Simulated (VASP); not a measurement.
# Sr3Ag (Pm-3m) in VASP: a series of runs

Sr3Ag is run at these levels: PBEsol; tasks: single point, relaxation of volume and atoms at fixed shape.

Everything below comes from runs of VASP 6.6.1. Logs are shortened: lines on timing, memory, paths and dates and some standing lists are left out, and cuts for length are marked.

### Step 1. The cell of the first run

Symmetry: Pm-3m, No. 221, cubic system. Conventional cell: a = 5.362 Å, b = 5.362 Å, c = 5.362 Å, α = 90.00°, β = 90.00°, γ = 90.00°. Within 5.0 Å of Sr (site symmetry 4/mmm) lie 8 Sr at 3.79 Å and 4 Ag at 3.79 Å. Within 5.0 Å of Ag (site symmetry m-3m) lie 12 Sr at 3.79 Å.

### Step 2. Single point, PBEsol

Input file INCAR:

```
ALGO = Normal ; EDIFF = 1E-6
ENCUT = 520 ; GGA = PS
ISIF = 2 ; ISMEAR = -1
LASPH = T ; LCHARG = T
LELF = T ; LREAL = F
LVHAR = T ; LWAVE = F
NBANDS = 28 ; NELM = 100
PREC = Accurate ; SIGMA = 0.05
```

Input file KPOINTS:

```
k-points
0
Gamma
  5 5 5
```

Input file POSCAR:

```
Sr3Ag
1.0
    5.3619681641      0.0000000000      0.0000000000
    0.0000000000      5.3619681641      0.0000000000
    0.0000000000      0.0000000000      5.3619681641
Sr Ag
3 1
Direct
    0.0000000000      0.5000000000      0.5000000000
    0.5000000000      0.0000000000      0.5000000000
    0.5000000000      0.5000000000      0.0000000000
    0.0000000000      0.0000000000      0.0000000000
```

Potentials or basis: VASP PAW PBE potentials, release 64 (Sr_sv, Ag).

Command:

```bash
cat potpaw_PBE.64/Sr_sv/POTCAR potpaw_PBE.64/Ag/POTCAR > POTCAR
mpirun -np 1 vasp_std > vasp.out
```

OUTCAR:

```text
EDIFF = 1E-6
   ENCUT = 520
   GGA = PS
   ISIF = 2
   ISMEAR = -1
   LASPH = T
   LREAL = F
   NELM = 100
   PREC = Accurate

 ion  position               nearest neighbor table
   1  0.000  0.500  0.500-   2 3.79   3 3.79   4 3.79   3 3.79   4 3.79   2 3.79   4 3.79   4 3.79
                             2 3.79   3 3.79   3 3.79   2 3.79
   2  0.500  0.000  0.500-   1 3.79   3 3.79   4 3.79   3 3.79   4 3.79   1 3.79   3 3.79   3 3.79
                             1 3.79   4 3.79   4 3.79   1 3.79
   3  0.500  0.500  0.000-   1 3.79   2 3.79   4 3.79   1 3.79   2 3.79   2 3.79   4 3.79   2 3.79
                             1 3.79   4 3.79   1 3.79   4 3.79
   4  0.000  0.000  0.000-   1 3.79   2 3.79   3 3.79   1 3.79   2 3.79   1 3.79   3 3.79   1 3.79
                             2 3.79   3 3.79   2 3.79   3 3.79

  LATTYP: Found a simple cubic cell.
 ALAT       =     5.3619681641

  Lattice vectors:

 A1 = (   5.3619681641,   0.0000000000,   0.0000000000)
 A2 = (   0.0000000000,   5.3619681641,   0.0000000000)
 A3 = (   0.0000000000,   0.0000000000,   5.3619681641)

Analysis of symmetry for initial positions (statically):
=====================================================================
 Subroutine PRICEL returns:
 Original cell was already a primitive cell.

 Routine SETGRP: Setting up the symmetry group for a
 simple cubic supercell.

 Subroutine GETGRP returns: Found 48 space group operations
 (whereof 48 operations were pure point group operations)
 out of a pool of 48 trial point group operations.

The static configuration has the point symmetry O_h .

Analysis of symmetry for dynamics (positions and initial velocities):
=====================================================================
 Subroutine PRICEL returns:
 Original cell was already a primitive cell.

 Routine SETGRP: Setting up the symmetry group for a
 simple cubic supercell.

 Subroutine GETGRP returns: Found 48 space group operations
 (whereof 48 operations were pure point group operations)
 out of a pool of 48 trial point group operations.

The dynamic configuration has the point symmetry O_h .

 Subroutine INISYM returns: Found 48 space group operations
 (whereof 48 operations are pure point group operations),
 and found     1 'primitive' translations

----------------------------------------------------------------------------------------

[... 79 lines left out ...]
   ENCUT  =  520.0 eV  38.22 Ry    6.18 a.u.   9.97  9.97  9.97*2*pi/ulx,y,z
   NELM   =    100;   NELMIN=  2; NELMDL= -5     # of ELM steps
   EDIFF  = 0.1E-05   stopping-criterion for ELM
   LREAL  =      F    real-space projection
   EDIFFG = 0.1E-04   stopping-criterion for IOM
   NSW    =      0    number of steps for IOM
   IBRION =     -1    ionic relax: 0-MD 1-quasi-New 2-CG
   NFREE  =      0    steps in history (QN), initial steepest desc. (CG)
   ISIF   =      2    stress and relaxation
   ISYM   =      2    0-nonsym 1-usesym 2-fastsym
   POTIM  = 0.5000    time-step for ionic-motion
   TEBEG  =    0.0;   TEEND  =   0.0 temperature during run
   PSTRESS=    0.0 pullay stress
   NELECT =      41.0000    total number of electrons
   NUPDOWN=      -1.0000    fix difference up-down
   EMIN   =  10.00;   EMAX   =-10.00  energy-range for DOS
   EFERMI =   0.00;   METHOD = LEGACY
   ISMEAR =    -1;   SIGMA  =   0.05  broadening in eV -4-tet -1-fermi 0-gaus
   EFERMI_NEDOS =   21; number of points for ismear=-14 and -15
   IALGO  =     38    algorithm
   IMIX   =      4    mixing-type and parameters
     AMIX     =   0.40;   BMIX     =  1.00
     AMIX_MAG =   1.60;   BMIX_MAG =  1.00
  volume/ion in A,a.u.               =      38.54       260.08
  Fermi-wavevector in a.u.,A,eV,Ry     =   1.052798  1.989501 15.080486  1.108384
  Thomas-Fermi vector in A             =   2.187895
   LORBIT       =      0    0 simple, 1 ext, 2 COOP (PROOUT), +10 PAW based schemes
   GGA     = PS    functional components
   LHFCALC =     F    Hartree Fock is set to
   AEXX    =    0.0000 exact exchange contribution
   IVDW    =     0    specifies the selected vdW correction
   LEPSILON=     F    determine dielectric tensor
   LRPA    =     F    only Hartree local field effects (RPA)
 non-spin polarized calculation
  energy-cutoff  :      520.00
  volume of cell :      154.16
 maximum number of plane-waves:      4166
 NGX is ok and might be reduce to    40
   NGX = 19   NGY = 19   NGZ = 19

 number of electron      40.9999987 magnetization

 Free energy of the ion-electron system (eV)
  ---------------------------------------------------
  ext. energy  EPLUGINS =         0.00000000
  ---------------------------------------------------
  free energy    TOTEN  =        -8.58794733 eV

  energy without entropy =       -8.55617588  energy(sigma->0) =       -8.57206161

 E-fermi :   2.6800     XC(G=0):  -8.5466

 val. band max:        2.5496090626   @ k =   0.2000   0.2000   0.2000
 cond. band min:       2.7254998573   @ k =   0.4000   0.2000   0.0000
 fundamental gap:      0.1758907946
 Fermi energy:         2.6800116972

 k-point     1 :       0.0000    0.0000    0.0000
  band No.  band energies     occupation
      1     -33.5071      2.00000
      2     -33.4395      2.00000
      3     -33.4395      2.00000
      4     -15.7294      2.00000
      5     -15.7294      2.00000
      6     -15.7294      2.00000
[... 299 lines left out ...]
     27       5.1069      0.00000
     28       5.4413      0.00000

------------------------ aborting loop because EDIFF is reached ----------------------------------------

  FORCE on cell =-STRESS in cart. coord.  units (eV):
  Direction    XX          YY          ZZ          XY          YZ          ZX
  --------------------------------------------------------------------------------------
  -------------------------------------------------------------------------------------
  Total        0.0381691      0.0381691      0.0381691     -0.0000000     -0.0000000      0.0000000
  in kB        0.3966892      0.3966892      0.3966892     -0.0000000     -0.0000000      0.0000000
  external PRESSURE =       0.3966892 kB  Pullay stress =       0.0000000 kB

 VOLUME and BASIS-vectors are now :
 -----------------------------------------------------------------------------
  energy-cutoff  :      520.00
  volume of cell :      154.16
      direct lattice vectors                 reciprocal lattice vectors
     5.361968164  0.000000000  0.000000000     0.186498683  0.000000000  0.000000000
     0.000000000  5.361968164  0.000000000     0.000000000  0.186498683  0.000000000
     0.000000000  0.000000000  5.361968164     0.000000000  0.000000000  0.186498683

 POSITION                                       TOTAL-FORCE (eV/Angst)
 -----------------------------------------------------------------------------------
      0.00000      2.68098      2.68098         0.000000      0.000000      0.000000
      2.68098      0.00000      2.68098         0.000000      0.000000      0.000000
      2.68098      2.68098      0.00000         0.000000      0.000000      0.000000
      0.00000      0.00000      0.00000         0.000000      0.000000      0.000000
 -----------------------------------------------------------------------------------
    total drift:                                0.000000     -0.000000     -0.000000

  FREE ENERGIE OF THE ION-ELECTRON SYSTEM (eV)
  ---------------------------------------------------
  free  energy   TOTEN  =        -8.5879473327 eV

  energy  without entropy=       -8.5561758789  energy(sigma->0) =       -8.57206161
```

OSZICAR:

```text
N       E                     dE             d eps       ncg     rms          rms(c)
DAV:   1     0.251187796628E+03    0.25119E+03   -0.19170E+04   568   0.127E+03
DAV:   2     0.979852264444E+01   -0.24139E+03   -0.23636E+03   632   0.297E+02
DAV:   3    -0.793975021169E+01   -0.17738E+02   -0.17529E+02   868   0.601E+01
DAV:   4    -0.896413438057E+01   -0.10244E+01   -0.10186E+01   808   0.125E+01
DAV:   5    -0.899765251221E+01   -0.33518E-01   -0.33505E-01   784   0.207E+00    0.255E+01
DAV:   6    -0.863014633165E+01    0.36751E+00   -0.29201E+00   656   0.832E+00    0.135E+01
DAV:   7    -0.860234930981E+01    0.27797E-01   -0.44779E-01   724   0.340E+00    0.446E+00
DAV:   8    -0.858773676532E+01    0.14613E-01   -0.55566E-02   708   0.130E+00    0.425E-01
DAV:   9    -0.858789435710E+01   -0.15759E-03   -0.83507E-03   872   0.348E-01    0.196E-01
DAV:  10    -0.858792326336E+01   -0.28906E-04   -0.76871E-04   676   0.105E-01    0.414E-02
DAV:  11    -0.858794615114E+01   -0.22888E-04   -0.57111E-05   748   0.286E-02    0.162E-02
DAV:  12    -0.858794776858E+01   -0.16174E-05   -0.51450E-06   568   0.136E-02    0.111E-02
DAV:  13    -0.858794733268E+01    0.43590E-06   -0.16249E-06   528   0.651E-03
   1 F= -.85879473E+01 E0= -.85720616E+01  d E =-.317715E-01
```

stdout:

```text
POSCAR found type information on POSCAR SrAg
 POSCAR found :  2 types and       4 ions
 scaLAPACK will be used
 -----------------------------------------------------------------------------
|                                                                             |
|                                                                             |
|     You enforced a specific xc type in the INCAR file but a different       |
|     I HOPE YOU KNOW WHAT YOU ARE DOING!                                     |
|                                                                             |
 -----------------------------------------------------------------------------

 LDA part: xc-table for (Slater+PW92), standard interpolation
 POSCAR, INCAR and KPOINTS ok, starting setup
 FFT: planning ... GRIDC
 FFT: planning ... GRID_SOFT
 FFT: planning ... GRID
 WAVECAR not read
 entering main loop
```

Run time: 30 s. Hardware: 1 thread of Intel Xeon 6975P-C (Granite Rapids), shared host; peak memory 0.25 GiB.

Results:

| Property | Result |
| --- | --- |
| Free energy | -8.5879 eV |
| Pressure | 0.0 GPa |

Caveat: the PAW data sets were made with another functional, which shifts forces and pressure a little.

### Step 3. Relaxation of volume and atoms at fixed shape, PBEsol

This run uses another cell than the first one, of 41.39 Å³/atom, 1.074 times its volume.

Input file INCAR:

```
SYSTEM = Sr3Ag
PREC     = Accurate       ! precision mode
ENCUT    = 600            ! plane-wave cutoff, eV
EDIFF    = 1E-6           ! SCF threshold, eV
ISMEAR   = -1             ! smearing method
SIGMA    = 0.05           ! smearing width, eV
LREAL    = .False.        ! projectors in reciprocal space
LASPH    = .True.         ! aspherical terms in the spheres
NELM     = 60             ! most SCF steps
ALGO     = Normal         ! electronic algorithm
ISIF     = 8              ! what is computed and relaxed
LWAVE    = .False.        ! write WAVECAR
LCHARG   = .False.        ! write CHGCAR
GGA      = PS             ! functional
IBRION   = 2              ! ionic algorithm
NSW      = 50             ! ionic steps
EDIFFG   = -0.03          ! ionic threshold
```

Input file KPOINTS:

```
Automatic mesh
0
Gamma
  5 5 5
  0 0 0
```

Input file POSCAR:

```
Sr3Ag
1.0
    5.4908750000      0.0000000000      0.0000000000
    0.0000000000      5.4908750000      0.0000000000
    0.0000000000      0.0000000000      5.4908750000
Sr Ag
3 1
Direct
    0.0000000000      0.5000000000      0.5000000000
    0.5000000000      0.0000000000      0.5000000000
    0.5000000000      0.5000000000      0.0000000000
    0.0000000000      0.0000000000      0.0000000000
```

Potentials or basis: VASP PAW PBE potentials, release 64 (Sr_sv, Ag).

Command:

```bash
cat potpaw_PBE.64/Sr_sv/POTCAR potpaw_PBE.64/Ag/POTCAR > POTCAR
mpirun -np 1 vasp_std > vasp.out
```

Wall time 74 s (1 thread of Intel Xeon 6975P-C (Granite Rapids), shared host); peak memory 0.35 GiB.

The run converged. Its results:

| Item | Value |
| --- | --- |
| Free energy | -8.5885 eV |
| Relaxed volume | 38.71 Å³/atom |
| Relaxed cell | a = 5.370 Å, b = 5.370 Å, c = 5.370 Å, α = 90.00°, β = 90.00°, γ = 90.00° |
| Space group after relaxing (to 0.05 Å) | Pm-3m (No. 221) |
| Energy gained by relaxing | 9.4 meV/atom |
| Ionic steps | 3 |
| Pressure after relaxing | 0.0 GPa |

Step by step:
| step | energy change (eV) | largest force (eV/Å) | pressure (GPa) | volume (Å³) |
| --- | --- | --- | --- | --- |
| 1 | 0.0000 | 0.0000 | -1.05 | 165.55 |
| 2 | -0.0308 | 0.0000 | -0.48 | 159.16 |
| 3 | -0.0377 | 0.0000 | -0.03 | 154.86 |

Final structure:
```cif
data_structure
_symmetry_space_group_name_H-M 'P 1'
_symmetry_Int_Tables_number 1
_cell_length_a 5.3700
_cell_length_b 5.3700
_cell_length_c 5.3700
_cell_angle_alpha 90.000
_cell_angle_beta 90.000
_cell_angle_gamma 90.000
_cell_volume 154.86
loop_
_atom_site_label
_atom_site_type_symbol
_atom_site_fract_x
_atom_site_fract_y
_atom_site_fract_z
_atom_site_occupancy
Sr1 Sr 0.00000 0.50000 0.50000 1
Sr2 Sr 0.50000 0.00000 0.50000 1
Sr3 Sr 0.50000 0.50000 0.00000 1
Ag1 Ag 0.00000 0.00000 0.00000 1
```

Levels at points of the mesh, in eV from the Fermi level:
| k point | band 16 | band 17 | band 18 | band 19 | band 20 | band 21 | band 22 | band 23 | band 24 |
| --- | --- | --- | --- | --- | --- | --- | --- | --- | --- |
| (0.00, 0.00, 0.00) | -4.13 | -4.13 | -4.13 | -1.51 | 0.43 | 0.43 | 0.83 | 0.83 | 0.83 |

Caveat: the PAW data sets were made with another functional, which shifts forces and pressure a little.
